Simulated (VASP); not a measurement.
# Sb on the Te site in Ge2Sb2Te5, part 2 of 3

How easily does Sb on the Te site form in Ge2Sb2Te5? The host is relaxed first, then a supercell is run with and without the defect. The start is a computed cell from the Materials Project.

VASP 6.6.1, plane waves and PAW; the level of theory is named at each step.

So far. Step 6 (Reference Te): The start already met the threshold, so nothing moved, which says little where the restoring forces are soft. Step 6 (Reference Te): Energy at zero smearing: -76.23691 eV.

## 7. The defect cell, spin collinear, charge 0

This step: r2SCAN, spin-polarised, with small moments to start from; plane waves and PAW (Sb, Te, Ge) (VASP 6.6.1).

System of this step: Ge8Sb9Te19. The cell holds 36 atoms: 9 Sb, 19 Te and 8 Ge. Cell: a = 8.553 Å, b = 8.553 Å, c = 17.416 Å, α = 90.0°, β = 90.0°, γ = 120.0°. It derives from Ge2Sb2Te5. Nearest the centre at fractional (0.333, 0.167, 0.407): Sb1 at 0.02 Å, Sb5 at 2.97 Å, Sb2 at 2.97 Å, Sb4 at 2.99 Å, Te13 at 4.07 Å, Te14 at 4.07 Å, Te15 at 4.07 Å, Te10 at 4.28 Å.

Atoms within 3.3 Å of the defect's centre start slightly displaced, with symmetry off, so that a distortion can develop. The atoms relax at the host's fixed cell.

File INCAR:

```
SYSTEM = Ge8Sb9Te19
PREC = Normal
ENCUT = 300
EDIFF = 1E-05
NELM = 120
ISMEAR = 0
SIGMA = 0.05
LREAL = Auto
ALGO = Normal
METAGGA = R2SCAN
LASPH = .TRUE.
NBANDS = 120
ISPIN = 2
MAGMOM = 0.6 0.6 0 0.6 0.6 0 0 0 0 0 0 0 0 0 0 0 0 0 0 0 0 0 0 0 0 0 0 0 0 0 0 0 0 0 0 0
LORBIT = 11
LWAVE = True
LCHARG = .TRUE.
NCORE = 4
IBRION = 2
NSW = 50
ISIF = 2
EDIFFG = -0.03
POTIM = 0.4
MAXMIX = 40
ISYM = 0
```

File POSCAR:

```
Ge8Sb9Te19
1.0
    8.5526839196      0.0000000000      0.0000000000
   -4.2763419598      7.4068415448      0.0000000000
    0.0000000000      0.0000000000     17.4155252126
Sb Te Ge
9 19 8
Direct
    0.3335068200      0.1661316000      0.4081051000
    0.9961001000      0.9952619400      0.3143244700
    0.0000000000      0.5000000000      0.3113282300
    0.5082282400      0.0053478700      0.3124192400
    0.4923761800      0.5002107300      0.3125059500
    0.0000000000      0.0000000000      0.6886717700
    0.0000000000      0.5000000000      0.6886717700
    0.5000000000      0.0000000000      0.6886717700
    0.5000000000      0.5000000000      0.6886717700
    0.3333333300      0.6666666700      0.4070019100
    0.8333333300      0.1666666700      0.4070019100
    0.8333333300      0.6666666700      0.4070019100
    0.1666666700      0.3333333300      0.5929980900
    0.1666666700      0.8333333300      0.5929980900
    0.6666666700      0.3333333300      0.5929980900
    0.6666666700      0.8333333300      0.5929980900
    0.1666666700      0.3333333300      0.1941118300
    0.1666666700      0.8333333300      0.1941118300
    0.6666666700      0.3333333300      0.1941118300
    0.6666666700      0.8333333300      0.1941118300
    0.3333333300      0.1666666700      0.8058881700
    0.3333333300      0.6666666700      0.8058881700
    0.8333333300      0.1666666700      0.8058881700
    0.8333333300      0.6666666700      0.8058881700
    0.0000000000      0.0000000000      0.0000000000
    0.0000000000      0.5000000000      0.0000000000
    0.5000000000      0.0000000000      0.0000000000
    0.5000000000      0.5000000000      0.0000000000
    0.3333333300      0.1666666700      0.0995643200
    0.3333333300      0.6666666700      0.0995643200
    0.8333333300      0.1666666700      0.0995643200
    0.8333333300      0.6666666700      0.0995643200
    0.1666666700      0.3333333300      0.9004356800
    0.1666666700      0.8333333300      0.9004356800
    0.6666666700      0.3333333300      0.9004356800
    0.6666666700      0.8333333300      0.9004356800
```

File KPOINTS:

```
Automatic mesh
0
Gamma
2 2 1
0 0 0
```

PAW data sets: Sb, Te and Ge (PBE family, release 64).

On the command line:

```console
mpirun -np 4 vasp_std
```

Elapsed: 29 min, on 4 MPI ranks of AMD EPYC 9R45, shared host; peak memory 0.99 GiB; 1.9 h of CPU time.

Relaxation path (22 of 23):

| step | energy less that of the first step (eV) | largest force (eV/Å) |
| --- | --- | --- |
| 1 | 0.0000 | 0.6506 |
| 2 | -0.0732 | 0.4813 |
| 3 | -0.1577 | 0.3655 |
| 4 | -0.1588 | 0.4230 |
| 5 | -0.1885 | 0.2836 |
| 6 | -0.2135 | 0.2111 |
| 7 | -0.2258 | 0.1406 |
| 8 | -0.2360 | 0.1775 |
| 9 | -0.2442 | 0.1693 |
| 10 | -0.2614 | 0.2103 |
| 11 | -0.2490 | 0.2858 |
| 13 | -0.2828 | 0.1927 |
| 14 | -0.3019 | 0.2718 |
| 15 | -0.3197 | 0.1884 |
| 16 | -0.3245 | 0.1652 |
| 17 | -0.3409 | 0.1256 |
| 18 | -0.3507 | 0.1454 |
| 19 | -0.3646 | 0.1079 |
| 20 | -0.3720 | 0.1906 |
| 21 | -0.3783 | 0.0642 |
| 22 | -0.3783 | 0.0627 |
| 23 | -0.3807 | 0.0286 |

The atoms that moved most (Å):

| atom | dx | dy | dz | length |
| --- | --- | --- | --- | --- |
| Ge36 | -0.001 | 0.000 | -0.351 | 0.351 |
| Ge29 | -0.001 | 0.000 | -0.299 | 0.299 |
| Sb7 | 0.000 | 0.000 | -0.264 | 0.264 |
| Sb5 | 0.067 | -0.052 | 0.199 | 0.217 |
| Sb4 | -0.093 | -0.013 | 0.195 | 0.216 |
| Sb1 | -0.003 | 0.003 | 0.192 | 0.192 |
| Sb2 | 0.058 | 0.063 | 0.167 | 0.187 |
| Ge31 | -0.002 | -0.005 | 0.177 | 0.177 |

Final coordinates:

```xyz
36
Lattice="8.5527 0.0000 0.0000 -4.2763 7.4068 0.0000 0.0000 0.0000 17.4155" Properties=species:S:1:pos:R:3 pbc="T T T"
Sb    2.1385    1.2340    7.2997
Sb    4.3208    7.4349    5.6408
Sb   -2.1381    3.7022    5.3076
Sb    4.2307    0.0263    5.6359
Sb    2.1387    3.6532    5.6418
Sb    0.0005   -0.0004   12.0258
Sb   -2.1386    3.7033   11.7292
Sb    4.2757    0.0016   12.0334
Sb    2.1369    3.7018   12.0320
Te   -0.0205    4.9286    7.1554
Te    6.4126    1.2578    7.1557
Te    4.3011    4.9252    7.1525
Te    0.0357    2.4467   10.2354
Te   -2.1364    6.2161   10.2368
Te    4.2388    2.4478   10.2365
Te    2.1384    6.1722   10.2989
Te   -0.0174    2.4778    3.3893
Te   -2.1407    6.1544    3.3909
Te    4.2927    2.4789    3.3911
Te    2.1348    6.1695    3.3106
Te    2.1400    1.2347   13.9612
Te   -0.0033    4.9364   13.9510
Te    6.4145    1.2386   13.9514
Te    4.2752    4.9397   13.9514
Te    0.0377    0.0198   -0.0546
Te   -2.1385    3.7033   -0.1060
Te    4.2389    0.0234   -0.0531
Te    2.1361    3.6628   -0.0521
Ge    2.1375    1.2341    1.4350
Ge   -0.0024    4.9390    1.9104
Ge    6.4122    1.2294    1.9105
Ge    4.2709    4.9364    1.9057
Ge    0.0045    2.4644   15.8054
Ge   -2.1398    6.1785   15.8062
Ge    4.2689    2.4669   15.8073
Ge    2.1368    6.1722   15.3303
```

This step gave:

- electronic cycles: 156
- electrons: 191
- free energy (TOTEN): -828.0069 eV
- energy at zero smearing: -827.9972 eV
- Fermi energy: 5.456 eV
- moment of the cell, from the last line of the log: 0.014 μB

The spin moment in the PAW sphere vanishes on all atoms.

Valence density in the ac plane at fractional y = 0.167, through the centre, with atoms of Sb and Te and Ge within 0.45 Å of it. It is the smooth field of the valence electrons, not physical close to the nuclei.

Values in e/Å³, 13 rows by 16 columns, each cell a mean:
```
 0.21  0.29  0.23  0.11  0.05  0.04  0.05  0.11  0.22  0.29  0.21  0.10  0.04  0.03  0.04  0.09
 0.12  0.14  0.13  0.15  0.22  0.25  0.22  0.15  0.13  0.14  0.13  0.14  0.21  0.24  0.22  0.15
 0.13  0.07  0.12  0.36  0.38  0.02  0.38  0.37  0.13  0.07  0.13  0.36  0.39  0.02  0.37  0.38
 0.15  0.15  0.15  0.17  0.23  0.26  0.24  0.17  0.15  0.15  0.15  0.17  0.24  0.26  0.24  0.17
 0.20  0.28  0.22  0.10  0.04  0.03  0.04  0.10  0.21  0.28  0.21  0.10  0.04  0.03  0.04  0.09
 0.19  0.25  0.20  0.10  0.04  0.03  0.04  0.09  0.19  0.25  0.19  0.09  0.04  0.02  0.03  0.08
 0.05  0.05  0.06  0.10  0.18  0.22  0.19  0.11  0.06  0.05  0.05  0.09  0.17  0.22  0.17  0.09
 0.12  0.07  0.12  0.28  0.26 -0.01  0.25  0.29  0.12  0.07  0.12  0.35  0.39  0.04  0.37  0.36
 0.18  0.19  0.18  0.18  0.18  0.18  0.18  0.18  0.18  0.18  0.17  0.20  0.27  0.28  0.27  0.21
 0.14  0.19  0.15  0.07  0.04  0.02  0.03  0.07  0.14  0.19  0.14  0.07  0.04  0.03  0.04  0.07
 0.20  0.24  0.19  0.11  0.07  0.07  0.07  0.10  0.18  0.24  0.21  0.16  0.15  0.15  0.15  0.15
 0.11  0.08  0.10  0.20  0.29  0.21  0.29  0.20  0.10  0.08  0.11  0.23  0.32  0.17  0.31  0.24
 0.16  0.20  0.20  0.21  0.24  0.21  0.24  0.21  0.20  0.21  0.16  0.13  0.15  0.17  0.15  0.13
```
Columns run along a (8.6 Å), rows up along c (17.4 Å). Atoms in or near the plane, at fractional coordinates: Sb at (0.33, 0.42), Te at (0.83, 0.41), Te at (0.33, 0.80), Te at (0.83, 0.80), Ge at (0.33, 0.08), Ge at (0.83, 0.11).

The run ended after 23 ionic steps, 0.381 eV below its first step, once the forces on the free atoms met EDIFFG = -0.03.

The 3 first neighbours (Sb) lie 2.98 Å from the site in the perfect crystal and 2.93 Å on average after the relaxation (-1.6 %).

Levels at the Fermi energy are partly filled: the carrier is shared among close levels or spread over a band.

## 8. The defect cell, charge 1

This step: r2SCAN; plane waves and PAW (Sb, Te, Ge) (VASP 6.6.1).

This cell carries charge +1, set by NELECT and balanced by a uniform background.

INCAR: that of step 7 with these lines changed.

```diff
@@ -11,8 +11,7 @@
 LASPH = .TRUE.
+NELECT = 190
 NBANDS = 120
-ISPIN = 2
-MAGMOM = 0.6 0.6 0 0.6 0.6 0 0 0 0 0 0 0 0 0 0 0 0 0 0 0 0 0 0 0 0 0 0 0 0 0 0 0 0 0 0 0
 LORBIT = 11
 LWAVE = True
-LCHARG = .TRUE.
+LCHARG = .FALSE.
 NCORE = 4
```

POSCAR: that of step 7 with these lines changed.

```diff
@@ -8,7 +8,7 @@
 Direct
-    0.3335068200      0.1661316000      0.4081051000
-    0.9961001000      0.9952619400      0.3143244700
+    0.3362094300      0.1699944700      0.4075711200
+    0.0007422200      0.0011048900      0.3096363100
     0.0000000000      0.5000000000      0.3113282300
-    0.5082282400      0.0053478700      0.3124192400
-    0.4923761800      0.5002107300      0.3125059500
+    0.5023642200      0.0030762900      0.3084880300
+    0.5033724100      0.5049602000      0.3108157100
     0.0000000000      0.0000000000      0.6886717700
```

KPOINTS is that of step 7.

On the command line:

```console
mpirun -np 4 vasp_std
```

Wall time 25 min (4 MPI ranks); peak memory 0.77 GiB.

The steps of the relaxation (22 of 37):

| step | energy less that of the first step (eV) | largest force (eV/Å) |
| --- | --- | --- |
| 1 | 0.0000 | 0.6969 |
| 3 | -0.1426 | 0.3573 |
| 4 | -0.1448 | 0.4717 |
| 6 | -0.1992 | 0.1727 |
| 8 | -0.2055 | 0.2444 |
| 10 | -0.2285 | 0.1408 |
| 11 | -0.2291 | 0.1641 |
| 13 | -0.2483 | 0.1270 |
| 15 | -0.2518 | 0.1463 |
| 16 | -0.2598 | 0.1344 |
| 18 | -0.2613 | 0.2296 |
| 20 | -0.2868 | 0.1584 |
| 22 | -0.2900 | 0.1831 |
| 23 | -0.2978 | 0.1296 |
| 25 | -0.3314 | 0.1325 |
| 27 | -0.3358 | 0.1977 |
| 28 | -0.3488 | 0.1544 |
| 30 | -0.3629 | 0.1234 |
| 32 | -0.3772 | 0.0697 |
| 34 | -0.3832 | 0.0740 |
| 35 | -0.3852 | 0.0339 |
| 37 | -0.3861 | 0.0279 |

The atoms that moved most (Å):

| atom | dx | dy | dz | length |
| --- | --- | --- | --- | --- |
| Ge36 | 0.001 | 0.001 | -0.393 | 0.393 |
| Sb7 | 0.000 | 0.001 | -0.325 | 0.325 |
| Ge29 | 0.000 | 0.004 | -0.309 | 0.309 |
| Sb4 | -0.041 | 0.000 | 0.288 | 0.291 |
| Sb2 | 0.034 | 0.018 | 0.266 | 0.268 |
| Sb5 | -0.007 | -0.074 | 0.249 | 0.260 |
| Sb1 | -0.010 | -0.022 | 0.217 | 0.219 |
| Ge31 | 0.000 | 0.003 | 0.192 | 0.192 |

The relaxed structure:

```xyz
36
Lattice="8.5527 0.0000 0.0000 -4.2763 7.4068 0.0000 0.0000 0.0000 17.4155" Properties=species:S:1:pos:R:3 pbc="T T T"
Sb    2.1383    1.2372    7.3155
Sb    0.0356    0.0259    5.6580
Sb   -2.1378    3.7081    5.3027
Sb    4.2427    0.0231    5.6602
Sb    2.1392    3.6666    5.6619
Sb    0.0024    0.0029   12.0324
Sb   -2.1381    3.7041   11.6687
Sb    4.2729    0.0035   12.0319
Sb    2.1384    3.7001   12.0336
Te   -0.0277    4.9256    7.1619
Te    6.4152    1.2673    7.1618
Te    4.3046    4.9262    7.1602
Te    0.0487    2.4393   10.2139
Te   -2.1383    6.2333   10.2142
Te    4.2284    2.4390   10.2141
Te    2.1357    6.1676   10.2974
Te   -0.0072    2.4809    3.3776
Te   -2.1369    6.1624    3.3771
Te    4.2849    2.4808    3.3779
Te    2.1418    6.1798    3.3253
Te    2.1372    1.2316   13.9667
Te   -0.0103    4.9317   13.9367
Te    6.4146    1.2471   13.9372
Te    4.2871    4.9319   13.9365
Te    0.0362    0.0218   -0.0729
Te   -2.1329    3.7000   -0.1419
Te    4.2414    0.0220   -0.0729
Te    2.1389    3.6633   -0.0734
Ge    2.1386    1.2383    1.4246
Ge    0.0119    4.9503    1.9220
Ge    6.4145    1.2371    1.9260
Ge    4.2688    4.9495    1.9217
Ge    0.0068    2.4686   15.8058
Ge   -2.1367    6.1851   15.8119
Ge    4.2744    2.4694   15.8074
Ge    2.1387    6.1737   15.2888
```

Numbers from this step:

* electronic cycles: 213
* electrons: 190
* free energy (TOTEN): -833.4431 eV
* energy at zero smearing: -833.4354 eV
* Fermi energy: 5.408 eV

The run ended after 37 ionic steps, 0.386 eV below its first step, once the forces on the free atoms met EDIFFG = -0.03.

The 3 first neighbours (Sb) lie 2.98 Å from the site in the perfect crystal and 2.94 Å on average after the relaxation (-1.3 %).

## 9. Relax the defect, with spin

This step: r2SCAN, spin-polarised, with small moments to start from; plane waves and PAW (Sb, Te, Ge) (VASP 6.6.1).

The run without spin left next to no gap between filled and empty levels, so the cell relaxes again with spin allowed, from small moments on four atoms at or near the defect.

This cell carries charge +1, set by NELECT and balanced by a uniform background.

INCAR: that of step 8 with these lines changed.

```diff
@@ -13,2 +13,4 @@
 NBANDS = 120
+ISPIN = 2
+MAGMOM = 0.6 0.6 0 0.6 0.6 0 0 0 0 0 0 0 0 0 0 0 0 0 0 0 0 0 0 0 0 0 0 0 0 0 0 0 0 0 0 0
 LORBIT = 11
@@ -18,3 +20,3 @@
 IBRION = 2
-NSW = 50
+NSW = 40
 ISIF = 2
```

File POSCAR:

```
Ge8Sb9Te19
1.0
    8.5526839196      0.0000000000      0.0000000000
   -4.2763419598      7.4068415448      0.0000000000
    0.0000000000      0.0000000000     17.4155252126
Sb Te Ge
9 19 8
Direct
    0.3335287663      0.1670317919      0.4200549715
    0.0059067500      0.0034957190      0.3248819473
    0.0003577848      0.5006342136      0.3044825370
    0.4976318434      0.0031236140      0.3250105732
    0.4976339444      0.4950294083      0.3251089673
    0.0004812626      0.0003947343      0.6908979800
    0.0000542942      0.5000900086      0.6700156629
    0.4998310644      0.0004723793      0.6908727459
    0.4998002150      0.4995580568      0.6909705592
    0.3292649418      0.6650082386      0.4112341277
    0.8356311739      0.1711000317      0.4112317381
    0.8358513981      0.6650859332      0.4111395985
    0.1703526619      0.3293269674      0.5864813981
    0.1707638485      0.8415663908      0.5864974203
    0.6590346076      0.3292908421      0.5864926063
    0.6660608003      0.8326908648      0.5912791705
    0.1666255875      0.3349426683      0.1939400352
    0.1661398385      0.8319829167      0.1939160079
    0.6684648915      0.3349320109      0.1939594149
    0.6675945386      0.8343353019      0.1909393740
    0.3330206787      0.1662729901      0.8019670585
    0.3317097559      0.6658273443      0.8002456926
    0.8341908577      0.1683700459      0.8002747776
    0.8341850552      0.6658522773      0.8002337537
    0.0057097549      0.0029484498      0.9958131535
    0.0003850134      0.4995322481      0.9918545549
    0.4973952292      0.0029652648      0.9958155392
    0.4973759447      0.4945772253      0.9957845113
    0.3336396598      0.1671810466      0.0817998957
    0.3355580951      0.6683430018      0.1103632297
    0.8335123565      0.1670253733      0.1105908257
    0.8332293127      0.6682331350      0.1103447924
    0.1674471673      0.3332931614      0.9075672297
    0.1676977096      0.8350577011      0.9079184584
    0.6664726175      0.3333898670      0.9076617474
    0.6668155286      0.8335079560      0.8778825137
```

KPOINTS is that of step 8.

On the command line:

```console
mpirun -np 4 vasp_std
```

It took 3.5 min on 4 MPI ranks; peak memory 0.94 GiB; 14 min of CPU time.

Hardly anything moved in the relaxation; the energy changed by under 0.2 meV an atom.

This step gave:

- electronic cycles: 22
- moment of the cell, from the last line of the log: 0.015 μB

The start already met the threshold, so nothing moved, which says little where the restoring forces are soft.

The 3 first neighbours (Sb) lie 2.98 Å from the site in the perfect crystal and 2.94 Å on average after the relaxation (-1.3 %).

## 10. Relaxing the defect, charge -1

This step: r2SCAN; plane waves and PAW (Sb, Te, Ge) (VASP 6.6.1).

This cell carries charge -1, set by NELECT and balanced by a uniform background.

File INCAR:

```
SYSTEM = Ge8Sb9Te19
PREC = Normal
ENCUT = 300
EDIFF = 1E-05
NELM = 120
ISMEAR = 0
SIGMA = 0.05
LREAL = Auto
ALGO = Normal
METAGGA = R2SCAN
LASPH = .TRUE.
NELECT = 192
NBANDS = 124
LORBIT = 11
LWAVE = True
LCHARG = .FALSE.
NCORE = 4
IBRION = 2
NSW = 50
ISIF = 2
EDIFFG = -0.03
POTIM = 0.4
MAXMIX = 40
ISYM = 0
```

File POSCAR:

```
Ge8Sb9Te19
1.0
    8.5526839196      0.0000000000      0.0000000000
   -4.2763419598      7.4068415448      0.0000000000
    0.0000000000      0.0000000000     17.4155252126
Sb Te Ge
9 19 8
Direct
    0.3329378200      0.1645493700      0.4062903700
    0.0018747900      0.9992031800      0.3110203200
    0.0000000000      0.5000000000      0.3113282300
    0.4897047200      0.9901420500      0.3133930600
    0.5033170700      0.5061164500      0.3113128000
    0.0000000000      0.0000000000      0.6886717700
    0.0000000000      0.5000000000      0.6886717700
    0.5000000000      0.0000000000      0.6886717700
    0.5000000000      0.5000000000      0.6886717700
    0.3333333300      0.6666666700      0.4070019100
    0.8333333300      0.1666666700      0.4070019100
    0.8333333300      0.6666666700      0.4070019100
    0.1666666700      0.3333333300      0.5929980900
    0.1666666700      0.8333333300      0.5929980900
    0.6666666700      0.3333333300      0.5929980900
    0.6666666700      0.8333333300      0.5929980900
    0.1666666700      0.3333333300      0.1941118300
    0.1666666700      0.8333333300      0.1941118300
    0.6666666700      0.3333333300      0.1941118300
    0.6666666700      0.8333333300      0.1941118300
    0.3333333300      0.1666666700      0.8058881700
    0.3333333300      0.6666666700      0.8058881700
    0.8333333300      0.1666666700      0.8058881700
    0.8333333300      0.6666666700      0.8058881700
    0.0000000000      0.0000000000      0.0000000000
    0.0000000000      0.5000000000      0.0000000000
    0.5000000000      0.0000000000      0.0000000000
    0.5000000000      0.5000000000      0.0000000000
    0.3333333300      0.1666666700      0.0995643200
    0.3333333300      0.6666666700      0.0995643200
    0.8333333300      0.1666666700      0.0995643200
    0.8333333300      0.6666666700      0.0995643200
    0.1666666700      0.3333333300      0.9004356800
    0.1666666700      0.8333333300      0.9004356800
    0.6666666700      0.3333333300      0.9004356800
    0.6666666700      0.8333333300      0.9004356800
```

KPOINTS is that of step 9.

On the command line:

```console
mpirun -np 4 vasp_std
```

Run time: 22 min. Hardware: 4 MPI ranks; peak memory 0.78 GiB; 82 min of CPU time.

[end of part 2 of 3]

[Lines on the potential files, build, host, timing and source positions are cut from VASP's logs without a mark.]

[Logs are printed without paths, hosts, clocks, repeated set-up lines and the standing remarks that a program may print on its own settings, such as how far it seeks lower states.]

[Hosts, paths, dates, database ids (printed as entryN), source tags and the programs' standing remarks are cut or masked in the printed files.]

[Runs that stopped without an error message from VASP are left out.]

[In band tables of VASP the shares of atoms and orbitals are scaled to a sum of 1 inside the atoms' spheres.]
